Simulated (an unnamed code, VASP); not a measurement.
**SiO2 (P3_121) in two plane-wave programs**

Wanted: the spread between two codes on one cell, functional and k mesh. The cell is taken from a series of runs on this material, whose earlier steps may have relaxed, scaled, displaced or heated it; both programs get it as it stands.

Program: the unnamed code. Level of theory: plane waves, with VASP 6.6.1 beside it; HSE06 form with 40 % exact exchange. Results are calculated unless marked as measured.

## 1. The starting structure

Symmetry: P3_121, No. 152, trigonal system. The conventional cell has a = 4.948 Å, b = 4.948 Å, c = 5.441 Å, α = 90.00°, β = 90.00°, γ = 120.00°. Nearest to Si lie 4 O at 1.62 Å. Nearest to O lie 2 Si at 1.62 Å. Farther neighbours and most contacts between anions are not listed.

## 2. The unnamed code: single point, HSE06 form with 40 % exact exchange

The unnamed code runs on its PAW soft_1 files.

With cell and atoms fixed, the geometry can't cause a difference; cores, projectors, grids and the points listed under the comparison can.

Input file input.yaml:

```yaml
crystal:
  lattice:
    - [4.94841373, 0.0, 0.0]
    - [-2.47420687, 4.285452, 0.0]
    - [0.0, 0.0, 10.88264334]
  atoms:
    - { symbol: Si, position: [0.529715, 0.529715, 0.0] }
    - { symbol: Si, position: [0.0, 0.470285, 0.3333333333333] }
    - { symbol: Si, position: [0.470285, 5.169878828456e-26, 0.1666666666667] }
    - { symbol: O, position: [0.267082, 0.412487, 0.3926943333333] }
    - { symbol: O, position: [0.587513, 0.854595, 0.059361] }
    - { symbol: O, position: [0.145405, 0.732918, 0.2260276666667] }
    - { symbol: O, position: [0.412487, 0.267082, 0.1073056666667] }
    - { symbol: O, position: [0.732918, 0.145405, 0.2739723333333] }
    - { symbol: O, position: [0.854595, 0.587513, 0.440639] }
    - { symbol: Si, position: [0.529715, 0.529715, 0.5] }
    - { symbol: Si, position: [0.0, 0.470285, 0.8333333333333] }
    - { symbol: Si, position: [0.470285, 5.169878828456e-26, 0.6666666666667] }
    - { symbol: O, position: [0.267082, 0.412487, 0.8926943333333] }
    - { symbol: O, position: [0.587513, 0.854595, 0.559361] }
    - { symbol: O, position: [0.145405, 0.732918, 0.7260276666667] }
    - { symbol: O, position: [0.412487, 0.267082, 0.6073056666667] }
    - { symbol: O, position: [0.732918, 0.145405, 0.7739723333333] }
    - { symbol: O, position: [0.854595, 0.587513, 0.940639] }
basis:
  ecutwfc: 420.0
  ecutrho_ratio: 4
  xc_grid: 2
  fft_grid_basis: typed
  precision: f64
kpoints:
  mp_grid: { grid: [2, 2, 1], shift: [0.25, 0.25, 0.25] }
  band_path: { path: [VBM, CBM], npoints: 1 }
hamiltonian:
  xc: { preset: hse06, exx: 0.4 }
  pseudopotentials:
    kind: paw
    paw: { folder: soft_1, O: "soft_1/O.paw", Si: "soft_1/Si.paw" }
scf:
  max_iter: 60
  occupations: { method: fixed }
output:
  forces: true
checkpoint:
  write: "../host.a40.run"
  compress: false
  write_wavefunctions: true
  write_every: 100000
```

On the command line:

```bash
dft run input.yaml --threads 32 --pin off --max-ram 84787MiB --backend cuda --events-out ev --progress --plain --runs-dir out --max-vram 78GiB
```

Numbers of over 12 decimals in the logs are rounded to 6 here.

Output:

```text
Warning: kpoints.mp_grid.shift: disabling space-group detection — at a shift other than 0 and half a step a hybrid functional's run that is held to the crystal's symmetry can end above its lowest state, and by default nothing tells of it, so the full k-mesh is solved, and no spatial operation symmetrises the density, except that the density of a phonon batch's undisplaced supercell is averaged over the supercell's ow
exact exchange: scf.exx.singularity resolves to wigner_seitz, which cuts the screened interaction at the faces of the exchange supercell's Wigner-Seitz cell, so that each pair interacts once, at the shortest of its separations (the periodic images that this leaves out come, for a point-like exchange hole, to about 0.014 eV on a filled level). The cut falls within the interaction's reach, and what an exchange supercel
Engine: dft, aarch64-unknown-linux-gnu
Pseudopotentials: kind: paw
Pseudopotential: Si, paw, valence charge 4, recommended cutoff 420 eV (normal), soft_1/Si.paw
Pseudopotential: O, paw, valence charge 6, recommended cutoff 420 eV (normal), soft_1/O.paw
Functional definition: unnamed
  parameter a_1 = 0.4
  parameter omega_1 = 0.207870/angstrom
  exchange = pbe_x + (-a_1)*pbe_x_sr(omega_1) + a_1*exact_x_sr(omega_1)
  correlation = pbe_c
davidson cushion auto → on  (no smearing: the cushion is to keep the highest requested band from converging to the state above it; pin scf.eigensolver.cushion to override)
[...]
Crystal: 18 atoms, lattice volume = 230.779 Å³
Basis set: ecut = 420 eV, 4483 PW (Γ), exchange–correlation on 72×72×150 points (8 copies of the dense FFT grid, shifted against one another)
Bands: 66, of which v1, the nominal top of the filled ones, is band 48 counted from 1 (47 counted from 0)
Symmetry: 1 space group operations
k-points: 4
Non-local potential: Si, projectors of the file, l = 0: 2, l = 1: 2, l = 2: 1
Non-local potential: O, projectors of the file, l = 0: 2, l = 1: 2, l = 2: 1
PAW form: soft (Blöchl's): semilocal exchange-correlation on the pseudo side does not see the compensation charge
PAW frozen core: Si, regenerated for the run's functional, and the local potential with it (the file was generated under x = pbe(κ = 0.804, μ = 0.219515), c = pbe(β = 0.066725))
PAW frozen core: O, regenerated for the run's functional, and the local potential with it (the file was generated under x = pbe(κ = 0.804, μ = 0.219515), c = pbe(β = 0.066725))
PAW one-centre angular grid: Si, 110 points (default); XC on 64 Gauss nodes
PAW one-centre angular grid: O, 110 points (default); XC on 96 Gauss nodes
Initial density: superposition of atomic densities (chi_scale 0.1, normalization cell, long waves kept (reshape's long-wave potential 0.01 eV rms))
Initial wavefunctions: pseudopotential atomic-orbital guess
[...]
Functional: x = pbe(κ = 0.804, μ = 0.219515), c = pbe(β = 0.066725), warm-up for x = pbe(κ = 0.804, μ = 0.219515) + 0.4 (exact − pbe) at short range (hse, ω = 0.207870 Å⁻¹), c = pbe(β = 0.066725)
SCF iter   1: F=—  HF=-10654.188656 eV  |Δ(HF+E_count)|=         —  Δρ=1.32e-1  dr2=3.62e1  Hψ=970
preconditioner: auto → none  [insulator: Δε(μ)=7.944 eV  Ē_g=18.023 eV  n_scr=50 (ndim 8)  ℏωp=23.9 eV  f_vac=0.005]
SCF iter   2: F=—  HF=-10645.511364 eV  |Δ(HF+E_count)|=    8.68e0  Δρ=6.83e-2  dr2=4.57e0  Hψ=776
[...]
SCF iter   5: F=-10644.480137 eV  HF=-10644.480547 eV  |Δ(HF+E_count)|=   3.42e-4  Δρ=6.92e-4  dr2=9.84e-4  Hψ=839
SCF 1 stopped early in 5 iterations: F = -10644.480137 eV  dr2 = 9.84e-4
  greatest PAW one-centre occupation: 0.860 electrons in one spin orbital (limit 2), on the O atom at site 16 (counted from 0), in its partial waves of l = 0
[...]
Exchange kernel: α = 0.4000, screened, ω = 0.2079 Å⁻¹, Wigner–Seitz truncation, v(0) = 894.8210 eV·Å³, q-mesh 2×2×1, nearest image of the exchange supercell L = 9.90 Å, pair-density grid 24×24×54, without the augmentation charges, whose exchange is taken in its separable form by FFT convolution over the k-point mesh (sized by the pseudopotential files, 30×30×75 at the most), smooth part of the exact exchange by densi
Frozen-core exchange: fock
SCF iter   1: F=—  HF=-10648.072608 eV  |Δ(HF+E_count)|=         —  Δρ=1.07e-2  dr2=1.97e-1  Hψ=1471
preconditioner: auto → none  [insulator: Δε(μ)=9.677 eV  Ē_g=20.855 eV  n_scr=50 (ndim 8)  ℏωp=23.9 eV  f_vac=0.115]
SCF iter   2: F=—  HF=-10647.989316 eV  |Δ(HF+E_count)|=   8.33e-2  Δρ=2.89e-3  dr2=2.75e-2  Hψ=928
[...]
SCF iter   6: F=-10648.097647 eV  HF=-10648.097650 eV  |Δ(HF+E_count)|=   2.01e-5  Δρ=4.36e-5  dr2=1.03e-5  Hψ=894
SCF 2 stopped early in 6 iterations: F = -10648.097647 eV  dr2 = 1.03e-5
  Residual-converged pass: ⟨swp⟩=4.0  Hψ=761  notcnv=0  max |occ|·‖R‖ = 4.9e-6 eV (tolerance 6.7e-6 eV)  dr2=1.04e-5  dr2_onsite=1.68e-7  max |Δocc| = 0.0e0
  greatest PAW one-centre occupation: 0.866 electrons in one spin orbital (limit 2), on the O atom at site 7 (counted from 0), in its partial waves of l = 0
hybrid outer 1: dexx = +1.307e-1 eV, tail = 3.53e-4 eV
[...]
Exchange kernel: α = 0.4000, screened, ω = 0.2079 Å⁻¹, Wigner–Seitz truncation, v(0) = 894.8210 eV·Å³, q-mesh 2×2×1, nearest image of the exchange supercell L = 9.90 Å, pair-density grid 24×24×54, without the augmentation charges, whose exchange is taken in its separable form by FFT convolution over the k-point mesh (sized by the pseudopotential files, 30×30×75 at the most), smooth part of the exact exchange by densi
Frozen-core exchange: fock
SCF iter   1: F=—  HF=-10648.099221 eV  |Δ(HF+E_count)|=         —  Δρ=1.24e-4  dr2=1.03e-5  Hψ=653
[...]
SCF iter   5: F=-10648.099236 eV  HF=-10648.099236 eV  |Δ(HF+E_count)|=   1.52e-7  Δρ=2.75e-6  dr2=1.36e-8  Hψ=825
SCF 3 converged in 5 iterations: F = -10648.099236 eV  dr2 = 1.36e-8
  Residual-converged pass: ⟨swp⟩=3.0  Hψ=704  notcnv=0  max |occ|·‖R‖ = 1.0e-6 eV (tolerance 1.3e-6 eV)  dr2=1.34e-8  dr2_onsite=9.88e-10  max |Δocc| = 0.0e0
[...]
hybrid outer 2: dexx = +6.383e-6 eV, tail = 2.50e-7 eV, Δε = 2.14e-3 eV (about 6.86e-5 eV left of the loop's levels), ΔF = 1.32e-2 eV/Å (tail 1.91e-3)
[...]
Frozen-core exchange: fock
SCF iter   1: F=—  HF=-10648.099237 eV  |Δ(HF+E_count)|=         —  Δρ=4.17e-6  dr2=1.54e-8  Hψ=738
SCF iter   2: F=-10648.099237 eV  HF=-10648.099237 eV  |Δ(HF+E_count)|=  9.62e-10  Δρ=1.04e-6  dr2=1.75e-9  Hψ=845
SCF 4 converged in 2 iterations: F = -10648.099237 eV  dr2 = 1.75e-9
[...]
hybrid outer 3: dexx = +7.933e-9 eV, tail = 3.99e-9 eV, Δε = 1.51e-4 eV (about 2.49e-5 eV left of the loop's levels), ΔF = 2.81e-4 eV/Å (tail 2.24e-4)
[...]
NSCF: frozen V_eff on 216 k-points, pencils in batches of 32, up to order 292
[...]
NSCF: frozen V_eff on 216 k-points, pencils in batches of 32, up to order 292
[...]
NSCF: frozen V_eff on 216 k-points, pencils in batches of 32, up to order 292
[...]
NSCF: frozen V_eff on 216 k-points, pencils in batches of 32, up to order 292
[...]
NSCF: frozen V_eff on 216 k-points, pencils in batches of 32, up to order 292
[...]
NSCF: frozen V_eff on 216 k-points, pencils in batches of 32, up to order 292
[...]
NSCF: frozen V_eff on 192 k-points, pencils in batches of 32, up to order 292
[...]
NSCF: frozen V_eff on 72 k-points, pencils in batches of 32, up to order 292
[...]
NSCF: frozen V_eff on 60 k-points, pencils in batches of 32, up to order 292
[...]
NSCF: frozen V_eff on 20 k-points
[...]
NSCF: frozen V_eff on 20 k-points
[...]
NSCF: frozen V_eff on 2 k-points
hybrid SCF converged: 3 outer / 13 inner (+5 warm-up), last move |dexx| = 7.93e-9 eV, tail = 3.99e-9 eV
Stability not checked: this state was not tested for a lower state beside it, because the functional holds exact exchange (a hybrid, or Hartree-Fock), whose exchange loop this test does not read (fock_operator; see scf.lower_state_search)
Free energy (F): -10648.099237 eV
Frozen-core exchange: fock
Harris-Foulkes:  -10648.099237 eV  (|F-HF|=4.24e-10)
Internal energy: -10648.099237 eV  (E = F + TS)
E sigma→0 (E₀):  -10648.099237 eV
Fermi energy:    0.115924 eV
--- Per-component energies (eV) ---
  E_band       = -705.526101
  E_kinetic    = 2351.848607
  E_local      = -5889.750307  (includes V_loc(G=0)·N_el)
  E_nonlocal   = 731.327894
  E_hartree    = 2168.265927
  E_xc         = -828.319816
  E_vxc        = -943.459289  (∫ρ·V_xc dr)
  E_exx        = -442.798335  (= α·E_x^exact, valence–valence)
  E_paw        = -4976.074212  (= ΣΔE_a)
  E_vpaw       = -406.438716  (= ΣTr[D̂ρ^β])
  E_aug_tail   = 0.009854  (compensation charges beyond the density's cutoff)
  E_ewald      = -3761.534787
  E_core_change = -1.074063  (= ΣΔE_core)
  E_smearing   = -0.000000  (= −TS)
  E_closure    = 0.000001  (closes the sum)
  Σ components = -10648.099237   (vs F -10648.099237, Δ=0.00e0)
--- Forces (eV/Å), atoms counted from 1 ---
  atom   1  Si     0.01340892     0.02286140     0.00002716
  atom   2  Si     0.01370504    -0.01965681     0.00112578
  atom   3  Si    -0.02422199     0.00192621    -0.00129300
  atom   4  O     -0.18249539     0.34459405     0.21390078
  atom   5  O     -0.20685511    -0.32752781     0.21741876
  atom   6  O      0.38975194    -0.02058230     0.21756615
  [... 12 more lines of this table ...]
  max |Σ_I F_I| component: 8.54e-5 eV/Å
--- Band table (eV) ---
  k-point 0: bands = ["-21.4288", "-21.2077", "-20.7906", "-20.3200", "-19.8477", "-19.5877", "-19.3662", "-19.3646", "-19.3386", "-19.3362", "-19.3184", "-19.3120", "-9.3429", "-8.8878", "-7.9592", "
  k-point 1: bands = ["-21.2619", "-21.0991", "-20.7001", "-20.4086", "-19.9447", "-19.8084", "-19.3901", "-19.3832", "-19.3554", "-19.3538", "-19.3301", "-19.3228", "-8.9662", "-8.7831", "-7.7861", "
  k-point 2: bands = ["-21.2606", "-21.1025", "-20.6923", "-20.4186", "-19.9295", "-19.8202", "-19.3862", "-19.3849", "-19.3571", "-19.3524", "-19.3308", "-19.3231", "-8.9675", "-8.7813", "-7.7860", "
  k-point 3: bands = ["-20.9867", "-20.9473", "-20.6805", "-20.4848", "-20.1521", "-20.0099", "-19.4086", "-19.3930", "-19.3796", "-19.3679", "-19.3482", "-19.3370", "-8.7567", "-8.3727", "-7.6064", "
  guard bands above this table: 6 of the run's 66 bands. The solve was not asked for them (output.publish_guard_bands: true or output.eigenvalues: true publishes all)
```

It took 6.7 min on 1 × NVIDIA GB200 (shared by up to 2 runs) with 32 threads of Arm Neoverse V2, shared host; peak memory 1.4 GiB.

In the SCF lines HF is the Harris–Foulkes energy and dr2 the Hartree energy of the density residual, in eV; the loop may stop once dr2 is under the threshold and the program's other checks hold. Hψ counts applications of the Hamiltonian.

(Part 1 of 2 ends here.)

[Lines on the potential files, build, host, timing and source positions are cut from VASP's logs without a mark.]

[Logs are printed without paths, hosts, clocks, repeated set-up lines and the standing remarks that a program may print on its own settings, such as how far it seeks lower states.]

[Hosts, paths, dates, database ids (printed as entryN), source tags and the programs' standing remarks are cut or masked in the printed files.]

[VASP runs that did not converge can be left out without a line of their own.]
